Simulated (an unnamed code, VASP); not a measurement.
## CdTe in two plane-wave programs

Wanted: the spread between two codes on one cell, functional and k mesh. The structure shown comes from an earlier run, which isn't shown and may have moved the atoms alone.

Calculated with the unnamed code; plane waves, with VASP 6.6.1 beside it; LDA.

### Step 1. The structure

Symmetry: F-43m, No. 216, cubic system. Conventional cell: a = 6.409 Å, b = 6.409 Å, c = 6.409 Å, α = 90.00°, β = 90.00°, γ = 90.00°. Nearest to Cd lie 4 Te at 2.78 Å. Nearest to Te lie 4 Cd at 2.78 Å. Farther neighbours and most contacts between anions are not listed.

### Step 2. The unnamed code: elastic constants, LDA

The unnamed code runs on its default PAW (the set named soft_2) files.

Elastic constants are differences of stresses under small strains, so they test the stress and the mesh.

The input, input.yaml:

```yaml
crystal:
  lattice:
    - [0.0, 3.2043571842, 3.2043571842]
    - [3.2043571842, 0.0, 3.2043571842]
    - [3.2043571842, 3.2043571842, 0.0]
  atoms:
    - { symbol: Cd, position: [0.0, 0.0, 0.0] }
    - { symbol: Te, position: [0.25, 0.25, 0.25] }
kpoints:
  mp_grid: { grid: [8, 8, 8] }
hamiltonian:
  xc: lda
scf:
  occupations: { method: gaussian, width: 0.02 }
output:
  forces: true
  stress: true
  eigenvalues: true
elastic:
  mode: relaxed_ion
  stencil: two_point
```

Started as:

```
$ dft run input.yaml --threads 4 --pin off --max-ram 8192MiB --backend cpu --events-out ev --progress --plain --runs-dir out
```

Numbers of over 12 decimals in the logs are rounded to 6 here.

The program printed:

```text
Engine: dft, aarch64-unknown-linux-gnu
Pseudopotentials: kind: paw
Pseudopotential: Cd, paw, valence charge 20, recommended cutoff 420 eV (normal), Cd.paw
Pseudopotential: Te, paw, valence charge 16, recommended cutoff 420 eV (normal), Te.paw
Functional definition: SPW92
  exchange = slater_x
  correlation = pw_c
Crystal: 2 atoms, lattice volume = 65.804 Å³
Basis set: ecut = 420 eV, 1243 PW (Γ)
Bands: 22, of which v1, the nominal top of the filled ones, is band 18 counted from 1 (17 counted from 0)
Symmetry: 24 space group operations
Space group: F-43m (ITA 216), of the structure as read, at distance tolerance 4.0e-5 Å
k-points: 29 of 512 (time reversal used)
Non-local potential: Cd, projectors of the file, l = 0: 3, l = 1: 2, l = 2: 2, l = 3: 1
Non-local potential: Te, projectors of the file, l = 0: 2, l = 1: 2, l = 2: 2, l = 3: 2
PAW form: soft (Blöchl's): semilocal exchange-correlation on the pseudo side does not see the compensation charge
PAW frozen core: Cd, regenerated for the run's functional, and the local potential with it (the file was generated under x = pbe(κ = 0.804, μ = 0.219515), c = pbe(β = 0.066725))
PAW frozen core: Te, regenerated for the run's functional, and the local potential with it (the file was generated under x = pbe(κ = 0.804, μ = 0.219515), c = pbe(β = 0.066725))
PAW one-centre angular grid: Cd, 590 points (default); XC on 64 Gauss nodes
PAW one-centre angular grid: Te, 590 points (default); XC on 64 Gauss nodes
Initial density: superposition of atomic densities (neutral atoms: chi_scale 0, normalization atom), corrected by the library's trained network
Initial wavefunctions: pseudopotential atomic-orbital guess
Functional: x = slater, c = lda
SCF iter   1: F=—  HF=-14945.818266 eV  |F-HF|=—  |Δ(HF+E_count)|=         —  Δρ=6.59e-3  dr2=2.14e-2  ethr=1.77e-3  ⟨swp⟩=6.3  Hψ=3051  notcnv=0
preconditioner: auto → none  [insulator: Δε(μ)=0.573 eV  Ē_g=11.386 eV  σ=0.020 eV  W_gap=1.00  n_scr=14 (ndim 8)  ℏωp=19.4 eV  f_vac=0.179  D(μ)=0.00/eV (n_scr^D=0)  ε∞_Penn≈3.9]
SCF iter   2: F=—  HF=-14945.811011 eV  |F-HF|=—  |Δ(HF+E_count)|=   7.25e-3  Δρ=2.13e-3  dr2=1.30e-3  ethr=5.93e-5  ⟨swp⟩=3.8  Hψ=1567  notcnv=0
SCF iter   3: F=—  HF=-14945.810913 eV  |F-HF|=—  |Δ(HF+E_count)|=   9.77e-5  Δρ=1.03e-3  dr2=3.13e-4  ethr=3.62e-6  ⟨swp⟩=2.0  Hψ=837  notcnv=0
SCF iter   4: F=—  HF=-14945.810919 eV  |F-HF|=—  |Δ(HF+E_count)|=   5.74e-6  Δρ=3.15e-4  dr2=6.37e-5  ethr=8.69e-7  ⟨swp⟩=2.0  Hψ=873  notcnv=0
SCF iter   5: F=—  HF=-14945.810897 eV  |F-HF|=—  |Δ(HF+E_count)|=   2.21e-5  Δρ=2.30e-5  dr2=3.06e-7  ethr=1.77e-7  ⟨swp⟩=2.0  Hψ=884  notcnv=0
SCF iter   6: F=—  HF=-14945.810893 eV  |F-HF|=—  |Δ(HF+E_count)|=   3.69e-6  Δρ=8.97e-6  dr2=3.37e-8  ethr=8.50e-10  ⟨swp⟩=2.5  Hψ=1246  notcnv=0
SCF iter   7: F=—  HF=-14945.810893 eV  |F-HF|=—  |Δ(HF+E_count)|=   1.27e-8  Δρ=1.91e-6  dr2=1.52e-9  ethr=9.37e-11  ⟨swp⟩=2.9  Hψ=1261  notcnv=0
SCF iter   8: F=—  HF=-14945.810893 eV  |F-HF|=—  |Δ(HF+E_count)|=  3.55e-10  Δρ=3.01e-7  dr2=3.55e-11  ethr=4.22e-12  ⟨swp⟩=2.4  Hψ=1000  notcnv=0
SCF iter   9: F=—  HF=-14945.810893 eV  |F-HF|=—  |Δ(HF+E_count)|=  1.27e-11  Δρ=2.05e-8  dr2=1.34e-13  ethr=9.86e-14 (applied; sched 1.00e-12)  ⟨swp⟩=2.1  Hψ=1110  notcnv=0
SCF iter  10: F=-14945.810893 eV  HF=-14945.810893 eV  |F-HF|=1.82e-12  |Δ(HF+E_count)|=    0.00e0  Δρ=1.28e-9  dr2=7.29e-16  ethr=1.00e-12  ⟨swp⟩=5.0  Hψ=2219  notcnv=0
SCF 1 converged in 10 iterations: F = -14945.810893 eV  dr2 = 7.29e-16
  greatest PAW one-centre occupation: 1.000 electrons in one spin orbital (limit 2), on the Cd atom at site 0 (counted from 0), in its partial waves of l = 0
Crystal: 2 atoms, lattice volume = 65.672 Å³
Symmetry: 8 space group operations
k-points: 59 of 512 (time reversal used)
Initial density: handed on by an earlier stage of this run
Initial wavefunctions: those handed on with the density
iter 1 solved again at ethr=2.95e-8 eV; its pass at ethr=3.10e-3 eV (dr2=1.06e-5 eV) is discarded
SCF iter   1: F=—  HF=-14945.810841 eV  |F-HF|=—  |Δ(HF+E_count)|=         —  Δρ=6.69e-5  dr2=2.85e-6  ethr=2.95e-8  ⟨swp⟩=3.0  Hψ=7447  notcnv=0
preconditioner: auto → none  [insulator: Δε(μ)=0.615 eV  Ē_g=11.450 eV  σ=0.020 eV  W_gap=1.00  n_scr=14 (ndim 8)  ℏωp=19.4 eV  f_vac=0.171  D(μ)=0.00/eV (n_scr^D=0)  ε∞_Penn≈3.9]
SCF iter   2: F=—  HF=-14945.810842 eV  |F-HF|=—  |Δ(HF+E_count)|=   1.04e-6  Δρ=2.79e-5  dr2=4.53e-7  ethr=7.91e-9  ⟨swp⟩=2.6  Hψ=1838  notcnv=0
SCF iter   3: F=—  HF=-14945.810842 eV  |F-HF|=—  |Δ(HF+E_count)|=   2.17e-8  Δρ=1.51e-5  dr2=1.30e-7  ethr=1.26e-9  ⟨swp⟩=2.0  Hψ=2040  notcnv=0
SCF iter   4: F=—  HF=-14945.810842 eV  |F-HF|=—  |Δ(HF+E_count)|=   3.95e-8  Δρ=2.23e-6  dr2=1.83e-9  ethr=3.61e-10  ⟨swp⟩=2.0  Hψ=2246  notcnv=0
[...]
SCF iter   6: F=—  HF=-14945.810871 eV  |F-HF|=—  |Δ(HF+E_count)|=  5.46e-12  Δρ=3.17e-8  dr2=4.01e-13  ethr=5.93e-14 (applied; sched 1.00e-12)  ⟨swp⟩=2.1  Hψ=3389  notcnv=0
SCF iter   7: F=—  HF=-14945.810871 eV  |F-HF|=—  |Δ(HF+E_count)|=  1.82e-12  Δρ=1.94e-8  dr2=2.40e-13  ethr=1.00e-12  ⟨swp⟩=5.0  Hψ=7497  notcnv=0
SCF iter   8: F=-14945.810871 eV  HF=-14945.810871 eV  |F-HF|=3.64e-12  |Δ(HF+E_count)|=  3.64e-12  Δρ=2.07e-9  dr2=1.60e-15  ethr=1.00e-12  ⟨swp⟩=3.0  Hψ=7797  notcnv=0
SCF 6 converged in 8 iterations: F = -14945.810871 eV  dr2 = 1.60e-15
relax step   3: F+E_penalty+E_count = -14945.81087126 eV  Δ(F+E_penalty+E_count) = -6.473e-6 eV  max|allowed force component| = 1.096e-7 eV/Å  Δτ_max = 0.0008 Å  (8 SCF iters, accepted)
[...]
relax step   1: F+E_penalty+E_count = -14945.81085446 eV  Δ(F+E_penalty+E_count) = +0.000e0 eV  max|allowed force component| = 1.272e-2 eV/Å  Δτ_max = 0.0000 Å  (10 SCF iters, accepted)
[...]
relax step   2: F+E_penalty+E_count = -14945.81087126 eV  Δ(F+E_penalty+E_count) = -1.680e-5 eV  max|allowed force component| = 3.116e-7 eV/Å  Δτ_max = 0.0013 Å  (8 SCF iters, accepted)
iter 1 solved again at ethr=1.00e-12 eV; its pass at ethr=3.10e-3 eV (dr2=7.84e-15 eV) is discarded
SCF iter   1: F=—  HF=-14945.810871 eV  |F-HF|=—  |Δ(HF+E_count)|=         —  Δρ=3.36e-9  dr2=4.13e-15  ethr=1.00e-12  ⟨swp⟩=2.0  Hψ=11197  notcnv=0
SCF iter   2: F=-14945.810871 eV  HF=-14945.810871 eV  |F-HF|=5.46e-12  |Δ(HF+E_count)|=  1.82e-12  Δρ=1.43e-9  dr2=5.26e-16  ethr=1.00e-12  ⟨swp⟩=5.0  Hψ=7269  notcnv=0
SCF 10 converged in 2 iterations: F = -14945.810871 eV  dr2 = 5.26e-16
SCF converged after 10 iterations
Free energy (F): -14945.810893 eV
Harris-Foulkes:  -14945.810893 eV  (|F-HF|=1.82e-12)
Internal energy: -14945.810893 eV  (E = F + TS)
E sigma→0 (E₀):  -14945.810893 eV
Fermi energy:    7.932978 eV
--- Per-component energies (eV) ---
  E_band       = -785.896600
  E_kinetic    = 687.582228
  E_local      = -5357.641338  (includes V_loc(G=0)·N_el)
  E_nonlocal   = -263.919286
  E_hartree    = 2699.484091
  E_xc         = -299.555528
  E_vxc        = -326.536142  (∫ρ·V_xc dr)
  E_paw        = -8457.667418  (= ΣΔE_a)
  E_vpaw       = -924.350021  (= ΣTr[D̂ρ^β])
  E_aug_tail   = -0.000222  (compensation charges beyond the density's cutoff)
  E_ewald      = -3955.538650
  E_core_change = 1.445230  (= ΣΔE_core)
  E_smearing   = -0.000000  (= −TS)
  E_closure    = 0.000000  (closes the sum)
  Σ components = -14945.810893   (vs F -14945.810893, Δ=0.00e0)
--- Forces (eV/Å), atoms counted from 1 ---
  atom   1  Cd     0.00000000    -0.00000000     0.00000000
  atom   2  Te    -0.00000000     0.00000000    -0.00000000
  max |Σ_I F_I| component: 1.48e-16 eV/Å
--- Stress (GPa, compression-positive) ---
       -0.000694      -0.000000      -0.000000
        0.000000      -0.000694       0.000000
       -0.000000       0.000000      -0.000694
  P = ⅓ Tr σ = -0.0007 GPa (-0.007 kbar)
--- Band table (eV; the first three rows and the last of 29) ---
  k-point 0: bands = [... 14 lower, -0.4715, 7.6261, 7.6261, 7.6261, 8.2391, 12.1403, 12.1403, 12.1403]
  k-point 1: bands = [... 14 lower, -0.4727, 6.3084, 7.4766, 7.4766, 9.1766, 12.1062, 12.3631, 12.3631]
  k-point 2: bands = [... 14 lower, -0.4724, 4.7411, 7.1626, 7.1626, 9.4927, 12.7149, 12.7149, 12.8984]
  k-point 28: bands = [... 14 lower, 0.1308, 3.2049, 5.1414, 5.2503, 11.8958, 12.1850, 13.0935, 13.8083]
--- Elastic constants: 2 strain directions × 2 members + reference (group order 24) ---
  dense FFT box of the reference and of every strained cell: 32×32×32
  strains applied: 11, 23; error gains: componentwise 1.00 (the most a stress slope's error grows in a printed constant), spectral 1.73 (1 for all six strains in a standard setting)
  C = ∂σ_k/∂η_j (tension-positive GPa; Voigt order 11 22 33 23 13 12):
        58.507     40.047     40.047      0.000      0.000      0.000
        40.047     58.507     40.047      0.000      0.000     -0.000
        40.047     40.047     58.507      0.000     -0.000     -0.000
        -0.000     -0.000     -0.000     21.563      0.000     -0.000
        -0.000     -0.000     -0.000     -0.000     21.563      0.000
         0.000     -0.000      0.000      0.000      0.000     21.563
  reference stress σ⁰ (GPa):      0.001      0.001      0.001     -0.000      0.000      0.000
  C* (energy form; C + prestress term) asymmetry max|C*_kj − C*_jk| = 1.421e-14 GPa — a small one proves nothing (zero by symmetry where the batch's group is 432, −43m or m−3m); a large one is finite-difference/SCF noise where every solve meets its electron count
  moduli (Voigt/Reuss/Hill, GPa): K = 46.20/46.20/46.20   G = 16.63/14.05/15.34   E = 41.44   ν = 0.351
  mechanically stable: yes (min eigenvalue of sym C = 18.46 GPa)
  strain η (Voigt 11):  stress-route row diagonal C_11 = 58.51 GPa, energy-path curvature d²(F+E_count+ΔE)/dδ²/Ω₀ = 58.63 GPa
         δ    σ_11 (GPa)             F (eV)   n_scf  n_hpsi   n_pw
    -2.000e-3      -0.1166      -14945.8108416       7   23208   1303   relax 0 steps, max|allowed force component| 3.12e-17 eV/Å
     2.000e-3       0.1174      -14945.8108413       5   16619   1307   relax 0 steps, max|allowed force component| 3.12e-17 eV/Å
  strain η (Voigt 23):  stress-route row diagonal C_44 = 21.56 GPa, energy-path curvature d²(F+E_count+ΔE)/dδ²/Ω₀ = 21.67 GPa
         δ    σ_23 (GPa)             F (eV)   n_scf  n_hpsi   n_pw
    -2.000e-3      -0.0431      -14945.8108713       2   19279   1303   relax 3 steps, max|allowed force component| 1.10e-7 eV/Å
     2.000e-3       0.0431      -14945.8108713       2   19274   1303   relax 2 steps, max|allowed force component| 3.12e-7 eV/Å
```

Run time: 25 s. Hardware: 4 threads of Arm Neoverse V2, shared host; peak memory 0.48 GiB.

The column dr2 measures how far the density is from self-consistency, as an energy; F and HF (Harris–Foulkes) agree once it is small.

(Continued in part 2 of 2.)

[Lines on the potential files, build, host, timing and source positions are cut from VASP's logs without a mark.]

[Logs are printed without paths, hosts, clocks, repeated set-up lines and the standing remarks that a program may print on its own settings, such as how far it seeks lower states.]

[Hosts, paths, dates, database ids (printed as entryN), source tags and the programs' standing remarks are cut or masked in the printed files.]

[VASP runs that did not converge can be left out without a line of their own.]
